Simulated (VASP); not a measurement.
# CuAgHg2 (P4/mmm) in VASP: single point with PBEsol

Aim: the single point of CuAgHg2 with PBEsol.

Everything below comes from runs of VASP 6.6.1. Logs are shortened: lines on timing, memory, paths and dates and some standing lists are left out, and cuts for length are marked.

**1. The cell of the first run**

The structure is tetragonal, space group P4/mmm (No. 123). Conventional cell: a = 3.838 Å, b = 3.838 Å, c = 3.992 Å, α = 90.00°, β = 90.00°, γ = 90.00°. Within 3.6 Å of Cu (site symmetry 4/mmm) lie 4 Ag at 2.71 Å and 8 Hg at 2.77 Å. Within 3.6 Å of Ag (site symmetry 4/mmm) lie 4 Cu at 2.71 Å and 8 Hg at 2.77 Å. Within 3.6 Å of Hg (site symmetry mmm) lie 4 Hg at 2.71 Å and 4 Cu at 2.77 Å and 4 Ag at 2.77 Å.

**2. Single point, PBEsol (Ti replaced by Cu, lengths x 0.970, strained)**

File INCAR:

```
SYSTEM = CuAgHg2
PREC = Accurate ; ENCUT = 820
EDIFF = 1E-6 ; ISMEAR = 0
SIGMA = 0.1 ; LREAL = .False.
LASPH = .True. ; NELM = 120
ALGO = Normal ; ISIF = 2
LWAVE = .False. ; LCHARG = .True.
GGA = PS ; LELF = .True.
LVHAR = .True. ; NBANDS = 47
GGA_COMPAT = .False.
```

File KPOINTS:

```
Automatic mesh
0
Gamma
  6 6 4
  0 0 0
```

File POSCAR:

```
CuAgHg2
1.0
    3.8384198380      0.0000000000      0.0000000000
    0.0000000000      3.8384198380      0.0000000000
    0.0000000000      0.0000000000      3.9915845904
Cu Ag Hg
1 1 2
Direct
    0.5000000000      0.5000000000      0.0000000000
    0.0000000000      0.0000000000      0.0000000000
    0.0000000000      0.5000000000      0.5000000000
    0.5000000000      0.0000000000      0.5000000000
```

Potentials or basis: VASP PAW PBE potentials, release 64 (Cu_sv_GW, Ag_sv_GW, Hg_sv_GW).

The run is started by

```
> cat potpaw_PBE.64/Cu_sv_GW/POTCAR potpaw_PBE.64/Ag_sv_GW/POTCAR potpaw_PBE.64/Hg_sv_GW/POTCAR > POTCAR
> mpirun -np 1 vasp_std > vasp.out
```

OUTCAR:

```text
SYSTEM = CuAgHg2
   PREC = Accurate
   ENCUT = 820
   EDIFF = 1E-6
   ISMEAR = 0
   LREAL = .False.
   LASPH = .True.
   NELM = 120
   ISIF = 2
   GGA = PS

 ion  position               nearest neighbor table
   1  0.500  0.500  0.000-   3 2.77   4 2.77   3 2.77   4 2.77   4 2.77   4 2.77   3 2.77   3 2.77

   2  0.000  0.000  0.000-   3 2.77   4 2.77   3 2.77   4 2.77   3 2.77   3 2.77   4 2.77   4 2.77

   3  0.000  0.500  0.500-   4 2.71   4 2.71   4 2.71   4 2.71   2 2.77   2 2.77   2 2.77   2 2.77
                             1 2.77   1 2.77   1 2.77   1 2.77
   4  0.500  0.000  0.500-   3 2.71   3 2.71   3 2.71   3 2.71   2 2.77   1 2.77   2 2.77   1 2.77
                             2 2.77   1 2.77   2 2.77   1 2.77

  LATTYP: Found a simple tetragonal cell.
 ALAT       =     3.8384198380
 C/A-ratio  =     1.0399030744

  Lattice vectors:

 A1 = (   3.8384198380,   0.0000000000,   0.0000000000)
 A2 = (   0.0000000000,   3.8384198380,   0.0000000000)
 A3 = (   0.0000000000,   0.0000000000,   3.9915845904)

Analysis of symmetry for initial positions (statically):
=====================================================================
 Subroutine PRICEL returns:
 Original cell was already a primitive cell.

 Routine SETGRP: Setting up the symmetry group for a
 simple tetragonal supercell.

 Subroutine GETGRP returns: Found 16 space group operations
 (whereof 16 operations were pure point group operations)
 out of a pool of 16 trial point group operations.

The static configuration has the point symmetry D_4h.

Analysis of symmetry for dynamics (positions and initial velocities):
=====================================================================
 Subroutine PRICEL returns:
 Original cell was already a primitive cell.

 Routine SETGRP: Setting up the symmetry group for a
 simple tetragonal supercell.

 Subroutine GETGRP returns: Found 16 space group operations
 (whereof 16 operations were pure point group operations)
 out of a pool of 16 trial point group operations.

The dynamic configuration has the point symmetry D_4h.

 Subroutine INISYM returns: Found 16 space group operations
 (whereof 16 operations are pure point group operations),
 and found     1 'primitive' translations

----------------------------------------------------------------------------------------

[... 94 lines left out ...]
   ENCUT  =  820.0 eV  60.27 Ry    7.76 a.u.   8.96  8.96  9.32*2*pi/ulx,y,z
   NELM   =    120;   NELMIN=  2; NELMDL= -5     # of ELM steps
   EDIFF  = 0.1E-05   stopping-criterion for ELM
   LREAL  =      F    real-space projection
   EDIFFG = 0.1E-04   stopping-criterion for IOM
   NSW    =      0    number of steps for IOM
   IBRION =     -1    ionic relax: 0-MD 1-quasi-New 2-CG
   NFREE  =      0    steps in history (QN), initial steepest desc. (CG)
   ISIF   =      2    stress and relaxation
   ISYM   =      2    0-nonsym 1-usesym 2-fastsym
   POTIM  = 0.5000    time-step for ionic-motion
   TEBEG  =    0.0;   TEEND  =   0.0 temperature during run
   PSTRESS=    0.0 pullay stress
   NELECT =      78.0000    total number of electrons
   NUPDOWN=      -1.0000    fix difference up-down
   EMIN   =  10.00;   EMAX   =-10.00  energy-range for DOS
   EFERMI =   0.00;   METHOD = LEGACY
   ISMEAR =     0;   SIGMA  =   0.10  broadening in eV -4-tet -1-fermi 0-gaus
   EFERMI_NEDOS =   21; number of points for ismear=-14 and -15
   IALGO  =     38    algorithm
   IMIX   =      4    mixing-type and parameters
     AMIX     =   0.40;   BMIX     =  1.00
     AMIX_MAG =   1.60;   BMIX_MAG =  1.00
  volume/ion in A,a.u.               =      14.70        99.22
  Fermi-wavevector in a.u.,A,eV,Ry     =   1.798690  3.399031 44.018724  3.235285
  Thomas-Fermi vector in A             =   2.859776
   LORBIT       =      0    0 simple, 1 ext, 2 COOP (PROOUT), +10 PAW based schemes
   GGA     = PS    functional components
   LHFCALC =     F    Hartree Fock is set to
   AEXX    =    0.0000 exact exchange contribution
   IVDW    =     0    specifies the selected vdW correction
   LEPSILON=     F    determine dielectric tensor
   LRPA    =     F    only Hartree local field effects (RPA)
 non-spin polarized calculation
 Gauss-broadening in eV      SIGMA  =   0.10
  energy-cutoff  :      820.00
  volume of cell :       58.81
 maximum number of plane-waves:      3170
 NGX is ok and might be reduce to    36
   NGX = 17   NGY = 17   NGZ = 19

 number of electron      77.9999991 magnetization

 Free energy of the ion-electron system (eV)
  ---------------------------------------------------
  ext. energy  EPLUGINS =         0.00000000
  ---------------------------------------------------
  free energy    TOTEN  =        -5.41426666 eV

  energy without entropy =       -5.40807843  energy(sigma->0) =       -5.41117255

 E-fermi :  10.1960     XC(G=0): -13.8033

 val. band max:       10.1911043042   @ k =   0.3333   0.0000   0.5000
 cond. band min:      10.2519599679   @ k =   0.3333   0.1667   0.5000
 fundamental gap:      0.0608556637
 Fermi energy:        10.1959552757

 k-point     1 :       0.0000    0.0000    0.0000
  band No.  band energies     occupation
      1    -106.1089      2.00000
      2    -106.0956      2.00000
      3    -102.3881      2.00000
      4     -82.6913      2.00000
      5     -59.9529      2.00000
      6     -59.9233      2.00000
[... 1189 lines left out ...]
     46      18.9949      0.00000
     47      19.0342      0.00000

 [... further k-points ...]

------------------------ aborting loop because EDIFF is reached ----------------------------------------

  FORCE on cell =-STRESS in cart. coord.  units (eV):
  Direction    XX          YY          ZZ          XY          YZ          ZX
  --------------------------------------------------------------------------------------
  -------------------------------------------------------------------------------------
  Total       11.5934986     11.5934986      8.4144590      0.0000000      0.0000000      0.0000000
  in kB      315.8455834    315.8455834    229.2379376      0.0000000      0.0000000      0.0000000
  external PRESSURE =     286.9763681 kB  Pullay stress =       0.0000000 kB

 VOLUME and BASIS-vectors are now :
 -----------------------------------------------------------------------------
  energy-cutoff  :      820.00
  volume of cell :       58.81
      direct lattice vectors                 reciprocal lattice vectors
     3.838419838  0.000000000  0.000000000     0.260523872  0.000000000  0.000000000
     0.000000000  3.838419838  0.000000000     0.000000000  0.260523872  0.000000000
     0.000000000  0.000000000  3.991584590     0.000000000  0.000000000  0.250527072

 POSITION                                       TOTAL-FORCE (eV/Angst)
 -----------------------------------------------------------------------------------
      1.91921      1.91921      0.00000         0.000000      0.000000      0.000000
      0.00000      0.00000      0.00000         0.000000      0.000000      0.000000
      0.00000      1.91921      1.99579         0.000000      0.000000      0.000000
      1.91921      0.00000      1.99579         0.000000      0.000000      0.000000
 -----------------------------------------------------------------------------------
    total drift:                                0.000000      0.000000      0.000000

  FREE ENERGIE OF THE ION-ELECTRON SYSTEM (eV)
  ---------------------------------------------------
  free  energy   TOTEN  =        -5.4142666559 eV

  energy  without entropy=       -5.4080784343  energy(sigma->0) =       -5.41117255
```

OSZICAR:

```text
N       E                     dE             d eps       ncg     rms          rms(c)
DAV:   1     0.226469960407E+04    0.22647E+04   -0.60388E+04  4318   0.495E+03
DAV:   2     0.221157404281E+03   -0.20435E+04   -0.19776E+04  4230   0.168E+03
DAV:   3     0.807087787742E+01   -0.21309E+03   -0.20429E+03  4779   0.526E+02
DAV:   4    -0.771286914724E+01   -0.15784E+02   -0.15638E+02  5472   0.151E+02
DAV:   5    -0.845041795225E+01   -0.73755E+00   -0.73536E+00  4504   0.314E+01    0.873E+01
DAV:   6    -0.576683723153E+01    0.26836E+01   -0.19858E+01  4864   0.835E+01    0.420E+01
DAV:   7    -0.566688237676E+01    0.99955E-01   -0.60908E+00  4328   0.809E+01    0.208E+01
DAV:   8    -0.577778284193E+01   -0.11090E+00   -0.57642E+00  5008   0.814E+01    0.473E+00
DAV:   9    -0.540547423303E+01    0.37231E+00   -0.12881E+00  4178   0.655E+01    0.150E+00
DAV:  10    -0.541911879009E+01   -0.13645E-01   -0.33075E-01  5089   0.103E+01    0.711E-01
DAV:  11    -0.541463251353E+01    0.44863E-02   -0.27176E-02  4723   0.510E+00    0.577E-01
DAV:  12    -0.541481183461E+01   -0.17932E-03   -0.25925E-03  5529   0.139E+00    0.370E-01
DAV:  13    -0.541425039402E+01    0.56144E-03   -0.26478E-03  4590   0.190E+00    0.165E-01
DAV:  14    -0.541426989614E+01   -0.19502E-04   -0.20615E-04  5249   0.131E-01    0.557E-02
DAV:  15    -0.541426749378E+01    0.24024E-05   -0.97081E-06  3318   0.741E-02    0.204E-02
DAV:  16    -0.541426665594E+01    0.83784E-06   -0.83957E-06  3793   0.614E-02
   1 F= -.54142667E+01 E0= -.54111725E+01  d E =-.618822E-02
```

stdout:

```text
POSCAR found type information on POSCAR CuAgHg
 POSCAR found :  3 types and       4 ions
 scaLAPACK will be used
 -----------------------------------------------------------------------------
|                                                                             |
|                                                                             |
|     You enforced a specific xc type in the INCAR file but a different       |
|     I HOPE YOU KNOW WHAT YOU ARE DOING!                                     |
|                                                                             |
 -----------------------------------------------------------------------------

 LDA part: xc-table for (Slater+PW92), standard interpolation
 POSCAR, INCAR and KPOINTS ok, starting setup
 FFT: planning ... GRIDC
 FFT: planning ... GRID_SOFT
 FFT: planning ... GRID
 WAVECAR not read
 entering main loop
```

It took 3.1 min on 1 thread of AMD EPYC 7R13 (Zen 3), shared host; peak memory 0.35 GiB.

Results:

```
Free energy            : -5.4143 eV
Pressure               : 28.7 GPa
Band gap on the k mesh : zero (bands 39 and 40 overlap by 6.11 eV)
```

Levels at points of the mesh, in eV from the Fermi level:
```
           k point  band 36  band 37  band 38  band 39  band 40  band 41  band 42  band 43
(0.00, 0.00, 0.00)    -2.69    -2.37    -1.07    -0.36    -0.36     3.85     4.24     6.52
(0.50, 0.00, 0.00)    -3.14    -2.97    -2.72     3.73     4.12     4.24     4.88     4.93
(0.50, 0.50, 0.00)    -3.10    -3.10    -3.00    -1.51    -1.42     6.70     7.24     7.24
(0.00, 0.00, 0.50)    -3.10    -2.84    -2.38     3.58     3.75     3.75     5.22     5.22
(0.50, 0.00, 0.50)    -3.06    -2.69    -2.10    -1.91    -1.90     7.41     7.44     7.80
(0.50, 0.50, 0.50)    -2.89    -2.79    -2.69    -2.39    -2.39     0.47     0.47     2.51
```

Caveat: the k points lie up to 0.39 Å⁻¹ apart, too coarse for converged energies and pressures of a metal; the cell differs from its parent crystal (Ti replaced by Cu, lengths x 0.970, strained); the PAW data sets were made with another functional, which shifts forces and pressure a little; spin-orbit coupling is left out, which moves the levels of the heavy elements.

The gap in the log of VASP goes by the Fermi energy; the results here count the filled bands.